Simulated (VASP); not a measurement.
# HgPd (P4/mmm) in VASP: further runs, part 2 of 3

VASP 6.6.1.

## Step 4: Single point, PBEsol (strain -0.015 along x and y, +0.030 along z)

File INCAR:

```
ALGO = Fast ; EDIFF = 1E-6
ENCUT = 520 ; GGA = PS
ISIF = 2 ; ISMEAR = 0
LASPH = T ; LCHARG = F
LREAL = F ; LWAVE = F
NBANDS = 18 ; NELM = 80
PREC = Accurate ; SIGMA = 0.15
```

File KPOINTS:

```
k-points
0
Gamma
  16 16 14
```

File POSCAR:

```
HgPd
1.0
    2.9845032690      0.0000000000      0.0000000000
    0.0000000000      2.9845032690      0.0000000000
    0.0000000000      0.0000000000      3.8027600000
Hg Pd
1 1
Direct
    0.0000000000      0.0000000000      0.0000000000
    0.5000000000      0.5000000000      0.5000000000
```

The run is started by

```console
> cat potpaw_PBE.64/Hg/POTCAR potpaw_PBE.64/Pd/POTCAR > POTCAR
> mpirun -np 1 vasp_std > vasp.out
```

Wall time 2 min (1 thread of Intel Xeon 8259CL, shared host); peak memory 0.34 GiB.

The run converged. Its results:

```yaml
Free_energy: -6.9844 eV
Pressure: 1.1 GPa
Band_gap_on_the_k_mesh: zero (bands 11 and 12 overlap by 3.97 eV)
```

Stress tensor (GPa, compression positive):
```
1.49 0.00 0.00
0.00 1.49 0.00
0.00 0.00 0.27
```

Levels at points of the mesh, in eV from the Fermi level:
| k point | band 7 | band 8 | band 9 | band 10 | band 11 | band 12 | band 13 | band 14 | band 15 | band 16 |
| --- | --- | --- | --- | --- | --- | --- | --- | --- | --- | --- |
| (0.00, 0.00, 0.00) | -3.41 | -2.75 | -1.43 | -1.43 | -1.23 | 2.09 | 7.81 | 8.67 | 8.67 | 15.39 |
| (0.50, 0.00, 0.00) | -3.56 | -3.42 | -3.41 | -2.31 | -1.86 | 0.43 | 9.39 | 9.85 | 10.67 | 10.75 |
| (0.50, 0.50, 0.00) | -1.65 | -1.65 | -1.62 | -0.64 | 0.12 | 0.12 | 3.41 | 6.72 | 9.95 | 10.74 |
| (0.00, 0.00, 0.50) | -5.52 | -3.80 | -2.24 | -2.24 | -2.04 | -1.37 | 13.06 | 13.06 | 14.55 | 14.68 |
| (0.50, 0.00, 0.50) | -3.07 | -1.65 | -1.60 | -1.43 | -1.27 | -0.82 | 1.94 | 4.52 | 13.95 | 14.41 |
| (0.50, 0.50, 0.50) | -4.00 | -4.00 | -1.69 | -0.63 | 1.83 | 5.36 | 5.36 | 6.45 | 6.45 | 7.32 |

Caveat: the cell differs from its parent crystal (strain -0.015 along x and y, +0.030 along z); the PAW data sets were made with another functional, which shifts forces and pressure a little; spin-orbit coupling is left out, which moves the levels of the heavy elements.

## Step 5: Single point, PBEsol (strain +0.015 along x and y, -0.030 along z)

File INCAR:

```
PREC = Accurate ; ENCUT = 520
EDIFF = 1E-6 ; ISMEAR = 0
SIGMA = 0.15 ; LREAL = False
LASPH = True ; NELM = 80
ALGO = Fast ; ISIF = 2
LWAVE = False ; LCHARG = False
GGA = PS ; NBANDS = 18
```

File KPOINTS:

```
regular mesh
0
Gamma
  16 16 14
```

File POSCAR:

```
HgPd
1.0
    3.0754018458      0.0000000000      0.0000000000
    0.0000000000      3.0754018458      0.0000000000
    0.0000000000      0.0000000000      3.5812400000
Hg Pd
1 1
Direct
    0.0000000000      0.0000000000      0.0000000000
    0.5000000000      0.5000000000      0.5000000000
```

Potentials or basis: VASP PAW PBE potentials, release 64 (Hg, Pd).

The run is started by

```console
> cat potpaw_PBE.64/Hg/POTCAR potpaw_PBE.64/Pd/POTCAR > POTCAR
> mpirun -np 1 vasp_std > vasp.out
```

OUTCAR:

```text
PREC = Accurate
   ENCUT = 520
   EDIFF = 1E-6
   ISMEAR = 0
   LREAL = False
   LASPH = True
   NELM = 80
   ISIF = 2
   GGA = PS

 ion  position               nearest neighbor table
   1  0.000  0.000  0.000-   2 2.82   2 2.82   2 2.82   2 2.82   2 2.82   2 2.82   2 2.82   2 2.82

   2  0.500  0.500  0.500-   1 2.82   1 2.82   1 2.82   1 2.82   1 2.82   1 2.82   1 2.82   1 2.82

  LATTYP: Found a simple tetragonal cell.
 ALAT       =     3.0754018458
 C/A-ratio  =     1.1644787184

  Lattice vectors:

 A1 = (   3.0754018458,   0.0000000000,   0.0000000000)
 A2 = (   0.0000000000,   3.0754018458,   0.0000000000)
 A3 = (   0.0000000000,   0.0000000000,   3.5812400000)

Analysis of symmetry for initial positions (statically):
=====================================================================
 Subroutine PRICEL returns:
 Original cell was already a primitive cell.

 Routine SETGRP: Setting up the symmetry group for a
 simple tetragonal supercell.

 Subroutine GETGRP returns: Found 16 space group operations
 (whereof 16 operations were pure point group operations)
 out of a pool of 16 trial point group operations.
[... 161 lines left out ...]
  free energy    TOTEN  =        -6.97740820 eV

  energy without entropy =       -6.97067770  energy(sigma->0) =       -6.97404295

 E-fermi :   6.8180     XC(G=0): -12.7368

 val. band max:        6.8136569996   @ k =   0.5000   0.0625   0.0714
 cond. band min:       6.8180753017   @ k =   0.5000   0.0625   0.0000
 fundamental gap:      0.0044183021
 Fermi energy:         6.8179981914

 k-point     1 :       0.0000    0.0000    0.0000
  band No.  band energies     occupation
      1      -2.9610      2.00000
      2      -1.7102      2.00000
      3      -1.4946      2.00000
      4      -0.1950      2.00000
      5      -0.1950      2.00000
      6       0.2144      2.00000
[... 481 lines left out ...]
      5      -0.1165      2.00000
      6       2.2545      2.00000
[... 10 lines left out ...]
     17      18.6025      0.00000
     18      19.6310      0.00000

 [... further k-points ...]

------------------------ aborting loop because EDIFF is reached ----------------------------------------

  FORCE on cell =-STRESS in cart. coord.  units (eV):
  Direction    XX          YY          ZZ          XY          YZ          ZX
  --------------------------------------------------------------------------------------
  -------------------------------------------------------------------------------------
  Total        0.1432052      0.1432052      0.4584055      0.0000000      0.0000000      0.0000000
  in kB        6.7737978      6.7737978     21.6831946      0.0000000      0.0000000      0.0000000
  external PRESSURE =      11.7435967 kB  Pullay stress =       0.0000000 kB

 VOLUME and BASIS-vectors are now :
 -----------------------------------------------------------------------------
  energy-cutoff  :      520.00
  volume of cell :       33.87
      direct lattice vectors                 reciprocal lattice vectors
     3.075401846  0.000000000  0.000000000     0.325160760  0.000000000  0.000000000
     0.000000000  3.075401846  0.000000000     0.000000000  0.325160760  0.000000000
     0.000000000  0.000000000  3.581240000     0.000000000  0.000000000  0.279232891

 POSITION                                       TOTAL-FORCE (eV/Angst)
 -----------------------------------------------------------------------------------
      0.00000      0.00000      0.00000         0.000000      0.000000      0.000000
      1.53770      1.53770      1.79062         0.000000      0.000000      0.000000
 -----------------------------------------------------------------------------------
    total drift:                                0.000000      0.000000     -0.000000

  FREE ENERGIE OF THE ION-ELECTRON SYSTEM (eV)
  ---------------------------------------------------
  free  energy   TOTEN  =        -6.9774082002 eV

  energy  without entropy=       -6.9706777049  energy(sigma->0) =       -6.97404295
```

It took 1.9 min on 1 thread of Intel Xeon 8259CL, shared host; peak memory 0.34 GiB.

What came out:

```
Free energy            : -6.9774 eV
Pressure               : 1.2 GPa
Band gap on the k mesh : zero (bands 11 and 12 overlap by 3.66 eV)
```

Stress tensor (GPa, compression positive):
```
0.68 0.00 0.00
0.00 0.68 0.00
0.00 0.00 2.17
```

Levels at points of the mesh, in eV from the Fermi level:
| k point | band 8 | band 9 | band 10 | band 11 | band 12 | band 13 | band 14 | band 15 |
| --- | --- | --- | --- | --- | --- | --- | --- | --- |
| (0.00, 0.00, 0.00) | -2.72 | -1.56 | -1.56 | -1.47 | 3.35 | 7.62 | 7.62 | 9.23 |
| (0.50, 0.00, 0.00) | -3.50 | -3.38 | -2.58 | -2.03 | 0.00 | 10.59 | 10.61 | 11.60 |
| (0.50, 0.50, 0.00) | -1.64 | -1.64 | -1.01 | -0.36 | -0.36 | 2.98 | 5.94 | 10.76 |
| (0.00, 0.00, 0.50) | -3.79 | -2.53 | -2.53 | -1.70 | -1.60 | 12.72 | 12.72 | 13.66 |
| (0.50, 0.00, 0.50) | -1.68 | -1.52 | -1.45 | -1.41 | -0.96 | 2.07 | 4.48 | 13.39 |
| (0.50, 0.50, 0.50) | -4.17 | -1.61 | -0.99 | 1.32 | 5.62 | 5.62 | 6.40 | 6.40 |

Caveat: the cell differs from its parent crystal (strain +0.015 along x and y, -0.030 along z); the PAW data sets were made with another functional, which shifts forces and pressure a little; spin-orbit coupling is left out, which moves the levels of the heavy elements.

(Part 2 of 3 ends here.)

The gap in the log of VASP goes by the Fermi energy; the results here count the filled bands.